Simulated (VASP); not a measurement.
# Lattice of TiAu across functionals and dispersion corrections, part 2 of 3

Which functional gives the lattice of TiAu as experiment finds it, and is a dearer one worth its cost? The start is a computed cell from the Materials Project.

VASP 6.6.1, plane waves and PAW; the level of theory is named at each step.

Still holding for the runs below: The k-mesh is coarse for a metal.

So far. Step 2 (Relaxation with LDA): It ends with a largest force of 0.008 eV/Å and a pressure of 0.02 GPa. The conventional cell has a = 4.595, b = 2.799 and c = 4.909 Å.

### 3. Relaxation with PBEsol

This step: PBEsol; plane waves and PAW (Ti_sv, Au) (VASP 6.6.1).

PBEsol restores the gradient expansion of exchange and is tuned for the cells of solids.

INCAR reads:

```
SYSTEM = TiAu
PREC = Accurate
ENCUT = 520
EDIFF = 1E-06
NELM = 100
ISMEAR = -1
SIGMA = 0.05
LREAL = .FALSE.
ALGO = Normal
GGA = PS
NBANDS = 29
LASPH = .TRUE.
LORBIT = 11
LWAVE = .FALSE.
LCHARG = .FALSE.
KPAR = 4
IBRION = 2
NSW = 60
ISIF = 3
EDIFFG = -0.01
```

POSCAR reads:

```
TiAu
1.0
    4.6150713700      0.0000000000      0.0000000000
    0.0000000000      2.9551944000      0.0000000000
    0.0000000000      0.0000000000      4.9475130000
Ti Au
2 2
Direct
    0.2500000000      0.0000000000      0.8201905100
    0.7500000000      0.0000000000      0.1798094900
    0.2500000000      0.5000000000      0.3241104800
    0.7500000000      0.5000000000      0.6758895200
```

KPOINTS reads:

```
Automatic mesh
0
Gamma
5 8 5
0 0 0
```

The projector-augmented-wave data sets are Ti_sv and Au (PBE family, release 64).

Run with:

```sh
mpirun -np 4 vasp_std
```

Output:

```text
[banner, memory and clock lines left out]
running    4 mpi-ranks, on    1 nodes
 distrk:  each k-point on    1 cores,    4 groups
 distr:  one band on    1 cores,    1 groups

 POSCAR found type information on POSCAR TiAu
 POSCAR found :  2 types and       4 ions
 [... a notice as in an earlier step ...]

 LDA part: xc-table for (Slater+PW92), standard interpolation
 POSCAR, INCAR and KPOINTS ok, starting setup
 FFT: planning ... GRIDC
 FFT: planning ... GRID_SOFT
 FFT: planning ... GRID
 WAVECAR not read
 entering main loop
       N       E                     dE             d eps       ncg     rms          rms(c)
DAV:   1     0.519624363432E+03    0.51962E+03   -0.23295E+04  2610   0.184E+03
DAV:   2     0.261795913321E+02   -0.49344E+03   -0.47617E+03  2670   0.513E+02
DAV:   3    -0.262853275502E+02   -0.52465E+02   -0.50588E+02  4369   0.143E+02
DAV:   4    -0.299655111025E+02   -0.36802E+01   -0.36381E+01  3592   0.344E+01
DAV:   5    -0.301579969798E+02   -0.19249E+00   -0.19231E+00  3660   0.631E+00    0.166E+01
DAV:   6    -0.263677495779E+02    0.37902E+01   -0.13483E+01  3211   0.293E+01    0.538E+00
DAV:   7    -0.262211457126E+02    0.14660E+00   -0.15630E+00  3449   0.760E+00    0.441E+00
DAV:   8    -0.261815749300E+02    0.39571E-01   -0.26374E-01  3530   0.339E+00    0.233E+00
DAV:   9    -0.261729612746E+02    0.86137E-02   -0.83462E-02  3293   0.287E+00    0.372E-01
DAV:  10    -0.261705691478E+02    0.23921E-02   -0.12464E-02  3263   0.969E-01    0.710E-02
DAV:  11    -0.261706945199E+02   -0.12537E-03   -0.96009E-04  3768   0.200E-01    0.556E-02
DAV:  12    -0.261706995723E+02   -0.50524E-05   -0.67822E-05  3468   0.512E-02    0.303E-02
DAV:  13    -0.261706928296E+02    0.67427E-05   -0.11533E-05  3259   0.251E-02    0.182E-02
DAV:  14    -0.261706935330E+02   -0.70340E-06   -0.79887E-06  3259   0.224E-02
   1 F= -.26170694E+02 E0= -.26143208E+02  d E =-.261707E+02
 curvature:   0.00 expect dE= 0.000E+00 dE for cont linesearch  0.000E+00
 trial: gam= 0.00000 g(F)=  0.108E-01 g(S)=  0.264E+00 ort = 0.000E+00 (trialstep = 0.100E+01)
 search vector abs. value=  0.275E+00
 bond charge predicted
       N       E                     dE             d eps       ncg     rms          rms(c)
DAV:   1    -0.312209211300E+02   -0.50502E+01   -0.12125E+02  3051   0.106E+02    0.168E+01
DAV:   2    -0.265436455830E+02    0.46773E+01   -0.20264E+01  3034   0.359E+01    0.624E+00
DAV:   3    -0.262189478367E+02    0.32470E+00   -0.47673E+00  4062   0.158E+01    0.305E+00
DAV:   4    -0.261014386439E+02    0.11751E+00   -0.94948E-01  3345   0.719E+00    0.157E+00
DAV:   5    -0.261328824583E+02   -0.31444E-01   -0.11253E-01  4212   0.175E+00    0.613E-01
DAV:   6    -0.261542221071E+02   -0.21340E-01   -0.50864E-02  3963   0.974E-01    0.501E-01
DAV:   7    -0.261600024635E+02   -0.57804E-02   -0.12876E-02  3617   0.679E-01    0.137E-01
DAV:   8    -0.261606082901E+02   -0.60583E-03   -0.21608E-03  4100   0.234E-01    0.604E-02
DAV:   9    -0.261606283226E+02   -0.20033E-04   -0.17405E-04  3206   0.944E-02    0.962E-03
DAV:  10    -0.261606283532E+02   -0.30542E-07   -0.68591E-06  3514   0.179E-02
   2 F= -.26160628E+02 E0= -.26138968E+02  d E =0.100652E-01
[... from here on, the cycles between the ionic steps are left out ...]
   3 F= -.26242632E+02 E0= -.26218176E+02  d E =-.719380E-01
   4 F= -.26268268E+02 E0= -.26246176E+02  d E =-.256367E-01
   5 F= -.26272527E+02 E0= -.26251221E+02  d E =-.298953E-01
   6 F= -.26272579E+02 E0= -.26251380E+02  d E =-.299476E-01
   7 F= -.26271473E+02 E0= -.26249979E+02  d E =0.110582E-02
   8 F= -.26273752E+02 E0= -.26252434E+02  d E =-.117324E-02
   9 F= -.26273751E+02 E0= -.26252435E+02  d E =-.117192E-02
  10 F= -.26273825E+02 E0= -.26252514E+02  d E =-.740432E-04
  11 F= -.26273871E+02 E0= -.26252571E+02  d E =-.120266E-03
 curvature:  -1.21 expect dE=-0.704E-04 dE for cont linesearch -0.560E-07
 trial: gam= 0.57359 g(F)=  0.292E-04 g(S)=  0.292E-04 ort =-0.215E-05 (trialstep = 0.120E+01)
 search vector abs. value=  0.887E-04
 bond charge predicted
       N       E                     dE             d eps       ncg     rms          rms(c)
DAV:   1    -0.262739669638E+02   -0.95120E-04   -0.30871E-02  3102   0.217E+00    0.109E-01
DAV:   2    -0.262739345354E+02    0.32428E-04   -0.28697E-03  2658   0.418E-01    0.555E-02
DAV:   3    -0.262739134390E+02    0.21096E-04   -0.28968E-04  4087   0.131E-01    0.182E-02
DAV:   4    -0.262739097073E+02    0.37317E-05   -0.53527E-05  3447   0.515E-02    0.169E-02
DAV:   5    -0.262739100239E+02   -0.31669E-06   -0.59611E-06  3407   0.141E-02
  12 F= -.26273910E+02 E0= -.26252589E+02  d E =-.386845E-04
 trial-energy change:   -0.000039  1 .order   -0.000049   -0.000068   -0.000029
 step:   2.1019(harm=  2.1019)  dis= 0.00210  next Energy=   -26.273931 (dE=-0.600E-04)
 reached required accuracy - stopping structural energy minimisation
```

It took 68 s on 4 MPI ranks of Intel Xeon 6975P-C (Granite Rapids), shared host; peak memory 0.98 GiB; 4.5 min of CPU time.

OUTCAR, selected parts (step 3):

```text
 Found     45 irreducible k-points:

   NELECT =      46.0000    total number of electrons

 E-fermi :   9.9424

 k-point     1 :       0.0000    0.0000    0.0000
  band No.  band energies     occupation
    ...
     20       6.7172      2.00000
     21       8.4323      2.00000
     22       9.2722      2.00000
     23       9.5313      1.99946
     24       9.7261      1.97389
     25      10.0113      0.40280
     26      11.5765      0.00000
     27      12.1804      0.00000
     28      12.2216      0.00000
     29      12.4659      0.00000

 k-point     2 :       0.2000    0.0000    0.0000
  band No.  band energies     occupation
    ...
     20       6.4777      2.00000
     21       8.5723      2.00000
     22       9.0392      2.00000
     23       9.4660      1.99985
     24       9.8117      1.86360
     25      10.1614      0.02475
     26      11.4596      0.00000
     27      12.0338      0.00000
     28      12.2584      0.00000
     29      12.3496      0.00000

  Total       -0.0219713      0.0000504      0.0181867      0.0000000      0.0000000     -0.0000000
  in kB       -0.5443081      0.0012481      0.4505510      0.0000000      0.0000000     -0.0000000
  external PRESSURE =      -0.0308363 kB  Pullay stress =       0.0000000 kB

  energy-cutoff  :      520.00
  volume of cell :       64.67
      direct lattice vectors                 reciprocal lattice vectors
     4.638397130  0.000000000 -0.000000000     0.215591717  0.000000000  0.000000000
     0.000000000  2.822712548  0.000000000     0.000000000  0.354269159  0.000000000
    -0.000000000  0.000000000  4.939535711     0.000000000  0.000000000  0.202448177

 POSITION                                       TOTAL-FORCE (eV/Angst)
 -----------------------------------------------------------------------------------
      1.15960      0.00000      4.02760         0.000000      0.000000     -0.002838
      3.47880      0.00000      0.91194        -0.000000      0.000000      0.002838
      1.15960      1.41136      1.58446         0.000000     -0.000000     -0.008950
      3.47880      1.41136      3.35507        -0.000000      0.000000      0.008950
 -----------------------------------------------------------------------------------
    total drift:                                0.000000     -0.000000      0.000000

  FREE ENERGIE OF THE ION-ELECTRON SYSTEM (eV)
  ---------------------------------------------------
  free  energy   TOTEN  =       -26.2739100239 eV

  energy  without entropy=      -26.2312688235  energy(sigma->0) =      -26.25258942

 total charge
# of ion       s       p       d       tot
------------------------------------------
    1        2.196   6.123   1.897  10.215
    2        2.196   6.123   1.897  10.215
    3        0.713   0.552   8.567   9.832
    4        0.713   0.552   8.567   9.832
--------------------------------------------------
tot          5.818  13.349  20.928  40.095

[... 9 parts as in an earlier step ...]

[... 5 further parts left out ...]
```

CONTCAR:

```
TiAu
   1.00000000000000
     4.6383971301929554    0.0000000000000000   -0.0000000000000000
     0.0000000000000000    2.8227125480388326    0.0000000000000000
    -0.0000000000000000    0.0000000000000000    4.9395357113506586
  Ti              Au
     2     2
Direct
     0.2500000000000000    0.0000000000000000    0.8153796431060348
     0.7500000000000000    0.0000000000000000    0.1846203568939651
     0.2500000000000000    0.5000000000000000    0.3207719205235786
     0.7500000000000000    0.5000000000000000    0.6792280794764214
```

The PAW data sets were made with PBE, which is usual practice but a small mismatch for other functionals.

Relaxation path:

```csv
step,energy less that of the first step (eV),largest force (eV/Å),pressure (GPa),volume (Å³)
1,0.0000,0.3015,-6.14,67.48
2,0.0101,0.1359,9.91,61.35
3,-0.0719,0.1411,0.77,64.37
4,-0.0976,0.0523,0.81,64.31
5,-0.1018,0.0156,0.96,64.27
6,-0.1019,0.0110,0.97,64.26
7,-0.1008,0.0391,-1.33,65.17
8,-0.1031,0.0228,-0.03,64.63
9,-0.1031,0.0228,0.01,64.63
10,-0.1031,0.0172,0.02,64.63
11,-0.1032,0.0156,0.04,64.63
12,-0.1032,0.0090,0.00,64.67
```

```csv
"conventional cell, symmetrised",before,after,change
a (Å),4.615,4.638,+0.5 %
b (Å),2.955,2.823,-4.5 %
c (Å),4.948,4.940,-0.2 %
volume (Å³/atom),16.87,16.17,-4.2 %
```

The atoms that moved most (Å, as changes of fractional coordinates times the final cell):

```csv
atom,dx,dy,dz,length
Ti1,0.000,0.000,-0.024,0.024
Ti2,0.000,0.000,0.024,0.024
Au3,0.000,0.000,-0.016,0.016
Au4,0.000,0.000,0.016,0.016
```

Final coordinates:

```cif
data_structure
_symmetry_space_group_name_H-M 'P 1'
_symmetry_Int_Tables_number 1
_cell_length_a 4.6384
_cell_length_b 2.8227
_cell_length_c 4.9395
_cell_angle_alpha 90.000
_cell_angle_beta 90.000
_cell_angle_gamma 90.000
_cell_volume 64.67
loop_
_atom_site_label
_atom_site_type_symbol
_atom_site_fract_x
_atom_site_fract_y
_atom_site_fract_z
_atom_site_occupancy
Ti1 Ti 0.25000 0.00000 0.81538 1
Ti2 Ti 0.75000 0.00000 0.18462 1
Au3 Au 0.25000 0.50000 0.32077 1
Au4 Au 0.75000 0.50000 0.67923 1
```

This step gave:

```yaml
free_energy_toten: -26.27 eV
energy_at_zero_smearing: -26.25 eV
fermi_energy: 9.942 eV
pressure: -0.003084 GPa
scf_cycles_over_all_ionic_steps: 90
```

It ends at 16.17 Å³/atom, -4.2 % from the start, with 0.00 GPa left. The conventional cell has a = 4.638, b = 2.823 and c = 4.940 Å.

### 4. Relaxation with r2SCAN

This step: r2SCAN; plane waves and PAW (Ti_sv, Au) (VASP 6.6.1).

r2SCAN adds the kinetic-energy density, costs more than a GGA and is run with LASPH.

INCAR, as its differences from that of step 3:

```diff
@@ -9,5 +9,5 @@
 ALGO = Normal
-GGA = PS
+METAGGA = R2SCAN
+LASPH = .TRUE.
 NBANDS = 29
-LASPH = .TRUE.
 LORBIT = 11
```

POSCAR is that of step 3.

KPOINTS is that of step 3.

Run with:

```sh
mpirun -np 4 vasp_std
```

Output:

```text
[banner, memory and clock lines left out]
running    4 mpi-ranks, on    1 nodes
[...]
[... a notice as in an earlier step ...]

 LDA part: xc-table for (None), standard interpolation
 POSCAR, INCAR and KPOINTS ok, starting setup
[...]
entering main loop
       N       E                     dE             d eps       ncg     rms          rms(c)
DAV:   1     0.427606828745E+03    0.42761E+03   -0.23887E+04  2610   0.189E+03
DAV:   2    -0.858775897176E+02   -0.51348E+03   -0.49595E+03  2670   0.530E+02
DAV:   3    -0.141577121822E+03   -0.55700E+02   -0.53759E+02  4401   0.149E+02
DAV:   4    -0.145939870020E+03   -0.43627E+01   -0.43029E+01  3584   0.374E+01
[...]
DAV:  12    -0.128671028793E+03    0.35558E-04   -0.21206E-04  4047   0.109E-01    0.183E-02
DAV:  13    -0.128671030232E+03   -0.14391E-05   -0.18140E-05  3366   0.280E-02    0.744E-03
DAV:  14    -0.128671030650E+03   -0.41712E-06   -0.11552E-06  1949   0.903E-03
   1 F= -.12867103E+03 E0= -.12864483E+03  d E =-.128671E+03
[... from here on, the cycles between the ionic steps are left out ...]
   2 F= -.12870054E+03 E0= -.12867765E+03  d E =-.295076E-01
   3 F= -.12870133E+03 E0= -.12867791E+03  d E =-.303022E-01
   4 F= -.12872777E+03 E0= -.12870693E+03  d E =-.264401E-01
   5 F= -.12873419E+03 E0= -.12871564E+03  d E =-.328536E-01
   6 F= -.12873586E+03 E0= -.12871652E+03  d E =-.167101E-02
   7 F= -.12873747E+03 E0= -.12871847E+03  d E =-.328546E-02
   8 F= -.12873762E+03 E0= -.12871861E+03  d E =-.150690E-03
   9 F= -.12873788E+03 E0= -.12871883E+03  d E =-.412745E-03
  10 F= -.12873774E+03 E0= -.12871864E+03  d E =-.266665E-03
  11 F= -.12873794E+03 E0= -.12871887E+03  d E =-.470489E-03
  12 F= -.12873804E+03 E0= -.12871908E+03  d E =-.992262E-04
 trial-energy change:   -0.000099  1 .order   -0.000100   -0.000172   -0.000027
 step:   1.5363(harm=  1.5363)  dis= 0.00237  next Energy=  -128.738045 (dE=-0.102E-03)
 reached required accuracy - stopping structural energy minimisation
```

The job ended after 3.8 min (4 MPI ranks; peak memory 0.99 GiB).

Parts of OUTCAR (step 4):

```text
  Total        0.0073971     -0.0180936      0.0034137      0.0000000      0.0000000     -0.0000000
  in kB        0.1782132     -0.4359139      0.0822440      0.0000000      0.0000000     -0.0000000
  external PRESSURE =      -0.0584856 kB  Pullay stress =       0.0000000 kB

 POSITION                                       TOTAL-FORCE (eV/Angst)
 -----------------------------------------------------------------------------------
      1.17750      0.00000      4.03799        -0.000000     -0.000000     -0.006619
      3.53249      0.00000      0.93904         0.000000     -0.000000      0.006619
      1.17750      1.41845      1.58006         0.000000      0.000000      0.003195
      3.53249      1.41845      3.39697        -0.000000     -0.000000     -0.003195
 -----------------------------------------------------------------------------------
    total drift:                                0.000000     -0.000000      0.000000

  FREE ENERGIE OF THE ION-ELECTRON SYSTEM (eV)
  ---------------------------------------------------
  free  energy   TOTEN  =      -128.7380415426 eV

  energy  without entropy=     -128.7001107151  energy(sigma->0) =     -128.71907613

[... 2 parts as in an earlier step ...]

[... 2 further parts left out ...]
[key lines of the parts left out:]
E-fermi :   9.7446
```

The steps of the relaxation:

```csv
step,energy less that of the first step (eV),largest force (eV/Å),pressure (GPa),volume (Å³)
1,0.0000,0.3398,-2.19,67.48
2,-0.0295,0.1463,3.00,65.25
3,-0.0303,0.1519,2.24,65.54
4,-0.0567,0.0864,1.75,65.71
5,-0.0632,0.0477,1.61,65.82
6,-0.0648,0.0470,-1.09,66.91
7,-0.0664,0.0414,-0.01,66.46
8,-0.0666,0.0335,0.00,66.46
9,-0.0669,0.0203,0.02,66.46
10,-0.0667,0.0396,0.07,66.47
11,-0.0669,0.0166,0.03,66.46
12,-0.0670,0.0066,-0.01,66.50
```

```csv
"conventional cell, symmetrised",before,after,change
a (Å),4.615,4.710,+2.1 %
b (Å),2.955,2.837,-4.0 %
c (Å),4.948,4.977,+0.6 %
volume (Å³/atom),16.87,16.63,-1.4 %
```

The atoms that moved most (Å, as changes of fractional coordinates times the final cell):

```csv
atom,dx,dy,dz,length
Ti2,0.000,0.000,0.044,0.044
Ti1,0.000,0.000,-0.044,0.044
Au3,0.000,0.000,-0.033,0.033
Au4,0.000,0.000,0.033,0.033
```

The relaxed structure:

```
Ti Au
1.0
     4.70999    0.00000    0.00000
     0.00000    2.83690    0.00000
     0.00000    0.00000    4.97703
Ti Au
2 2
Direct
  0.25000 0.00000 0.81133
  0.75000 0.00000 0.18867
  0.25000 0.50000 0.31747
  0.75000 0.50000 0.68253
```

It ends at 16.63 Å³/atom, -1.4 % from the start, with -0.01 GPa left. The conventional cell has a = 4.710, b = 2.837 and c = 4.977 Å.

(Continued in part 3 of 3.)

[Lines on the potential files, build, host, timing and source positions are cut from VASP's logs without a mark.]

[Logs are printed without paths, hosts, clocks, repeated set-up lines and the standing remarks that a program may print on its own settings, such as how far it seeks lower states.]

[Hosts, paths, dates, database ids (printed as entryN), source tags and the programs' standing remarks are cut or masked in the printed files.]

[A measured line is paired with the nearest computed mode of its activity, which favours agreement.]

[In band tables of VASP the shares of atoms and orbitals are scaled to a sum of 1 inside the atoms' spheres.]
